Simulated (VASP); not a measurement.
# BaSb12Ru4 (Im-3) in VASP: notebook, part 2 of 2

VASP 6.6.1. Earlier steps stand in the parts before.

## 3. Relaxation of cell and atoms, PBEsol

This run uses another cell than the first one, of 23.71 Å³/atom, 0.977 times its volume.

File INCAR:

```
PREC     = Accurate       # precision mode
ENCUT    = 600            # plane-wave cutoff, eV
EDIFF    = 1E-7           # SCF threshold, eV
ISMEAR   = 1              # smearing method
SIGMA    = 0.1            # smearing width, eV
LREAL    = F              # projectors in reciprocal space
LASPH    = T              # aspherical terms in the spheres
NELM     = 80             # most SCF steps
ALGO     = Normal         # electronic algorithm
ISIF     = 3              # what is computed and relaxed
LWAVE    = F              # write WAVECAR
LCHARG   = F              # write CHGCAR
GGA      = PS             # functional
IBRION   = 2              # ionic algorithm
NSW      = 90             # ionic steps
EDIFFG   = -0.005         # ionic threshold
KPAR     = 4
```

File KPOINTS:

```
regular mesh
0
Gamma
  6 6 6
```

File POSCAR:

```
BaSb12Ru4                               
1.0
   -4.6535907680      4.6535907680      4.6535907680
    4.6535907680     -4.6535907680      4.6535907680
    4.6535907680      4.6535907680     -4.6535907680
  Ba              Sb              Ru            
     1    12     4
Direct
     0.0000000000000000    0.0000000000000000    0.0000000000000000
     0.1606505852455000    0.6563507709809737    0.8170013562264737
     0.1606505852455000    0.3436492290190262    0.5042998142645261
     0.8170013562264737    0.1606505852455000    0.6563507709809737
     0.6563507709809737    0.4957001857354738    0.8393494147545000
     0.4957001857354738    0.8393494147545000    0.6563507709809737
     0.3436492290190262    0.1829986437735262    0.8393494147545000
     0.5042998142645261    0.1606505852455000    0.3436492290190262
     0.3436492290190262    0.5042998142645261    0.1606505852455000
     0.6563507709809737    0.8170013562264737    0.1606505852455000
     0.1829986437735262    0.8393494147545000    0.3436492290190262
     0.8393494147545000    0.6563507709809737    0.4957001857354738
     0.8393494147545000    0.3436492290190262    0.1829986437735262
     0.0000000000000000    0.0000000000000000    0.5000000000000000
     0.5000000000000000    0.0000000000000000    0.0000000000000000
     0.0000000000000000    0.5000000000000000    0.0000000000000000
     0.5000000000000000    0.5000000000000000    0.5000000000000000
```

Potentials or basis: VASP PAW PBE potentials, release 64 (Ba_sv, Sb, Ru_pv).

Started as:

```console
> cat potpaw_PBE.64/Ba_sv/POTCAR potpaw_PBE.64/Sb/POTCAR potpaw_PBE.64/Ru_pv/POTCAR > POTCAR
> mpirun -np 4 vasp_std > vasp.out
```

OUTCAR:

```text
PREC = Accurate
   ENCUT = 600
   EDIFF = 1E-7
   ISMEAR = 1
   LREAL = F
   LASPH = T
   NELM = 80
   ISIF = 3
   GGA = PS
   IBRION = 2
   NSW = 90
   EDIFFG = -0.005

 ion  position               nearest neighbor table
   1  0.000  0.000  0.000-   2 3.53   4 3.53   7 3.53  10 3.53  11 3.53  13 3.53   8 3.53   9 3.53
                             3 3.53  12 3.53   5 3.53   6 3.53  17 4.03  14 4.03  14 4.03  15 4.03
   2  0.161  0.656  0.817-  16 2.62  15 2.62   3 2.91  12 2.99   9 3.48  10 3.48   4 3.48   6 3.48
                             1 3.53
   3  0.161  0.344  0.504-  14 2.62  17 2.62   2 2.91  13 2.99   4 3.48   6 3.48   5 3.48   7 3.48
                             1 3.53
   4  0.817  0.161  0.656-  14 2.62  16 2.62   8 2.91   6 2.99   3 3.48  10 3.48   2 3.48   5 3.48
                             1 3.53
   5  0.656  0.496  0.839-  16 2.62  17 2.62   7 2.91  10 2.99  13 3.48   3 3.48   8 3.48   4 3.48
                             1 3.53
   6  0.496  0.839  0.656-  15 2.62  17 2.62  11 2.91   4 2.99   7 3.48   9 3.48   3 3.48   2 3.48
                             1 3.53
   7  0.344  0.183  0.839-  15 2.62  14 2.62   5 2.91   9 2.99   6 3.48  11 3.48  13 3.48   3 3.48
                             1 3.53
   8  0.504  0.161  0.344-  15 2.62  17 2.62   4 2.91  11 2.99  10 3.48   5 3.48  12 3.48  13 3.48
                             1 3.53
   9  0.344  0.504  0.161-  16 2.62  17 2.62  10 2.91   7 2.99   2 3.48   6 3.48  12 3.48  11 3.48
                             1 3.53
  10  0.656  0.817  0.161-  15 2.62  14 2.62   9 2.91   5 2.99   8 3.48   4 3.48   2 3.48  12 3.48
[... 11 lines left out ...]
  16  0.000  0.500  0.000-   2 2.62  13 2.62   9 2.62   5 2.62  11 2.62   4 2.62   1 4.03   1 4.03

  17  0.500  0.500  0.500-   5 2.62   6 2.62   8 2.62   9 2.62   3 2.62  12 2.62   1 4.03   1 4.03

  LATTYP: Found a body centered cubic cell.
 ALAT       =     9.3071815360

  Lattice vectors:

 A1 = (  -4.6535907680,   4.6535907680,   4.6535907680)
 A2 = (   4.6535907680,  -4.6535907680,   4.6535907680)
 A3 = (   4.6535907680,   4.6535907680,  -4.6535907680)

Analysis of symmetry for initial positions (statically):
=====================================================================
 Subroutine PRICEL returns:
 Original cell was already a primitive cell.

 Routine SETGRP: Setting up the symmetry group for a
 body centered cubic supercell.

 Subroutine GETGRP returns: Found 24 space group operations
 (whereof 24 operations were pure point group operations)
 out of a pool of 48 trial point group operations.

The static configuration has the point symmetry T_h .

Analysis of symmetry for dynamics (positions and initial velocities):
=====================================================================
 Subroutine PRICEL returns:
 Original cell was already a primitive cell.

 Routine SETGRP: Setting up the symmetry group for a
 body centered cubic supercell.

 Subroutine GETGRP returns: Found 24 space group operations
 (whereof 24 operations were pure point group operations)
 out of a pool of 48 trial point group operations.

The dynamic configuration has the point symmetry T_h .

 Subroutine INISYM returns: Found 24 space group operations
 (whereof 24 operations are pure point group operations),
 and found     1 'primitive' translations

----------------------------------------------------------------------------------------

                                     Primitive cell

  volume of cell :     403.1109

  direct lattice vectors                    reciprocal lattice vectors
    -4.653590768  4.653590768  4.653590768     0.000000000  0.107443913  0.107443913
     4.653590768 -4.653590768  4.653590768     0.107443913  0.000000000  0.107443913
[... 66 lines left out ...]
 ===========================================

 Found     18 irreducible k-points:

 Following reciprocal coordinates:
            Coordinates               Weight
  0.000000  0.000000  0.000000      1.000000
  0.166667  0.000000  0.000000     12.000000
  0.333333  0.000000  0.000000     12.000000
  0.500000  0.000000  0.000000      6.000000
  0.166667  0.166667  0.000000     24.000000
  0.333333  0.166667  0.000000     24.000000
[... 10 lines left out ...]
  0.500000  0.500000  0.333333     12.000000
  0.500000  0.500000  0.500000      1.000000
   k-points           NKPTS =     18   k-points in BZ     NKDIM =     18   number of bands    NBANDS=     75
   number of dos      NEDOS =    301   number of ions     NIONS =     17
   total plane-waves  NPLWV = 262144
   dimension x,y,z NGX =    64 NGY =   64 NGZ =   64
   dimension x,y,z NGXF=   128 NGYF=  128 NGZF=  128
   ions per type =               1  12   4
   NGX,Y,Z   is equivalent  to a cutoff of  13.20, 13.20, 13.20 a.u.
   NGXF,Y,Z  is equivalent  to a cutoff of  26.40, 26.40, 26.40 a.u.
 SYSTEM =  unknown system
   PREC   = accura    normal or accurate (medium, high low for compatibility)
   ISTART =      0    job   : 0-new  1-cont  2-samecut
   ICHARG =      2    charge: 1-file 2-atom 10-const
   ISPIN  =      1    spin polarized calculation?
   LNONCOLLINEAR =      F non collinear calculations
   LSORBIT =      F    spin-orbit coupling
   LASPH  =      T    aspherical Exc in radial PAW
   ENCUT  =  600.0 eV  44.10 Ry    6.64 a.u.  16.10 16.10 16.10*2*pi/ulx,y,z
   NELM   =     80;   NELMIN=  2; NELMDL= -5     # of ELM steps
   EDIFF  = 0.1E-06   stopping-criterion for ELM
   LREAL  =      F    real-space projection
   EDIFFG = -.5E-02   stopping-criterion for IOM
   NSW    =     90    number of steps for IOM
   IBRION =      2    ionic relax: 0-MD 1-quasi-New 2-CG
   NFREE  =      1    steps in history (QN), initial steepest desc. (CG)
   ISIF   =      3    stress and relaxation
   ISYM   =      2    0-nonsym 1-usesym 2-fastsym
   POTIM  = 0.5000    time-step for ionic-motion
   TEBEG  =    0.0;   TEEND  =   0.0 temperature during run
   PSTRESS=    0.0 pullay stress
   NELECT =     126.0000    total number of electrons
   NUPDOWN=      -1.0000    fix difference up-down
   EMIN   =  10.00;   EMAX   =-10.00  energy-range for DOS
   EFERMI =   0.00;   METHOD = LEGACY
   ISMEAR =     1;   SIGMA  =   0.10  broadening in eV -4-tet -1-fermi 0-gaus
   EFERMI_NEDOS =   21; number of points for ismear=-14 and -15
   IALGO  =     38    algorithm
   IMIX   =      4    mixing-type and parameters
     AMIX     =   0.40;   BMIX     =  1.00
     AMIX_MAG =   1.60;   BMIX_MAG =  1.00
  volume/ion in A,a.u.               =      23.71       160.02
  Fermi-wavevector in a.u.,A,eV,Ry     =   1.111024  2.099531 16.794686  1.234375
  Thomas-Fermi vector in A             =   2.247582
   LORBIT       =      0    0 simple, 1 ext, 2 COOP (PROOUT), +10 PAW based schemes
   GGA     = PS    functional components
   LHFCALC =     F    Hartree Fock is set to
   AEXX    =    0.0000 exact exchange contribution
   IVDW    =     0    specifies the selected vdW correction
   LEPSILON=     F    determine dielectric tensor
   LRPA    =     F    only Hartree local field effects (RPA)
 conjugate gradient relaxation of ions
 non-spin polarized calculation
 Methfessel and Paxton  Order N= 1 SIGMA  =   0.10
  energy-cutoff  :      600.00
  volume of cell :      403.11
 maximum number of plane-waves:     13510
   NGX = 33   NGY = 33   NGZ = 33

--------------------------------------- Ionic step        1  -------------------------------------------

 number of electron     126.0000014 magnetization

 Free energy of the ion-electron system (eV)
  ---------------------------------------------------
  ext. energy  EPLUGINS =         0.00000000
  ---------------------------------------------------
  free energy    TOTEN  =      -103.55402220 eV

  energy without entropy =     -103.56051948  energy(sigma->0) =     -103.55618796

------------------------ aborting loop because EDIFF is reached ----------------------------------------

  FORCE on cell =-STRESS in cart. coord.  units (eV):
  Direction    XX          YY          ZZ          XY          YZ          ZX
  --------------------------------------------------------------------------------------
  -------------------------------------------------------------------------------------
  Total        0.1196407      0.1196407      0.1196407      0.0000000      0.0000000      0.0000000
  in kB        0.4755158      0.4755158      0.4755158      0.0000000      0.0000000      0.0000000
  external PRESSURE =       0.4755158 kB  Pullay stress =       0.0000000 kB
[... 344 lines left out ...]
--------------------------------------- Ionic step        8  -------------------------------------------

 number of electron     126.0000014 magnetization

 Free energy of the ion-electron system (eV)
  ---------------------------------------------------
  ext. energy  EPLUGINS =         0.00000000
  ---------------------------------------------------
  free energy    TOTEN  =      -103.55408481 eV

  energy without entropy =     -103.56063772  energy(sigma->0) =     -103.55626911

 E-fermi :   8.0102     XC(G=0): -10.7971

 val. band max:        7.9879969925   @ k =  -0.3333   0.3333   0.1667
 cond. band min:       8.0270337301   @ k =  -0.1667   0.1667   0.1667
 fundamental gap:      0.0390367376
 Fermi energy:         8.0102057407

 k-point     1 :       0.0000    0.0000    0.0000
  band No.  band energies     occupation
      1     -33.6590      2.00000
      2     -33.6590      2.00000
      3     -33.6590      2.00000
      4     -33.6569      2.00000
      5     -33.6569      2.00000
      6     -33.6569      2.00000
[... 1437 lines left out ...]
  FREE ENERGIE OF THE ION-ELECTRON SYSTEM (eV)
  ---------------------------------------------------
  free  energy   TOTEN  =      -103.5540848057 eV

  energy  without entropy=     -103.5606377250  energy(sigma->0) =     -103.55626911

 reached required accuracy - stopping structural energy minimisation
```

It took 22 min on 4 MPI ranks of Intel Xeon Platinum 8259CL at 2.50GHz (Skylake/Cascade Lake), shared host; peak memory 1 GiB.

Results:

- Free energy: -103.5541 eV
- Relaxed volume: 23.72 Å³/atom
- Relaxed cell: a = 8.062 Å, b = 8.062 Å, c = 8.062 Å, α = 109.47°, β = 109.47°, γ = 109.47°
- Space group after relaxing (to 0.05 Å): Im-3 (No. 204)
- Energy gained by relaxing: 0.0 meV/atom
- Ionic steps: 8
- Pressure after relaxing: 0.0 GPa
- Band gap on the k mesh: none (metal or under the smearing width)

Forces on the atoms (eV/Å):
```
Ba   0.000  0.000  0.000
Sb  -0.001  0.002  0.000
Sb   0.001  0.002  0.000
Sb   0.000 -0.001  0.002
Sb  -0.002  0.000 -0.001
Sb   0.000 -0.001 -0.002
Sb  -0.002  0.000  0.001
Sb   0.000  0.001  0.002
Sb   0.002  0.000  0.001
Sb   0.002  0.000 -0.001
Sb   0.000  0.001 -0.002
Sb  -0.001 -0.002  0.000
Sb   0.001 -0.002  0.000
Ru   0.000  0.000  0.000
Ru   0.000  0.000  0.000
Ru   0.000  0.000  0.000
Ru   0.000  0.000  0.000
```

Final structure:
```
CELL_PARAMETERS angstrom
-4.65440 4.65440 4.65440
4.65440 -4.65440 4.65440
4.65440 4.65440 -4.65440
ATOMIC_POSITIONS crystal
Ba 0.00000 0.00000 0.00000
Sb 0.16069 0.65630 0.81698
Sb 0.16069 0.34370 0.50439
Sb 0.81698 0.16069 0.65630
Sb 0.65630 0.49561 0.83931
Sb 0.49561 0.83931 0.65630
Sb 0.34370 0.18302 0.83931
Sb 0.50439 0.16069 0.34370
Sb 0.34370 0.50439 0.16069
Sb 0.65630 0.81698 0.16069
Sb 0.18302 0.83931 0.34370
Sb 0.83931 0.65630 0.49561
Sb 0.83931 0.34370 0.18302
Ru 0.00000 0.00000 0.50000
Ru 0.50000 0.00000 0.00000
Ru 0.00000 0.50000 0.00000
Ru 0.50000 0.50000 0.50000
```

Caveat: the PAW data sets were made with another functional, which shifts forces and pressure a little.
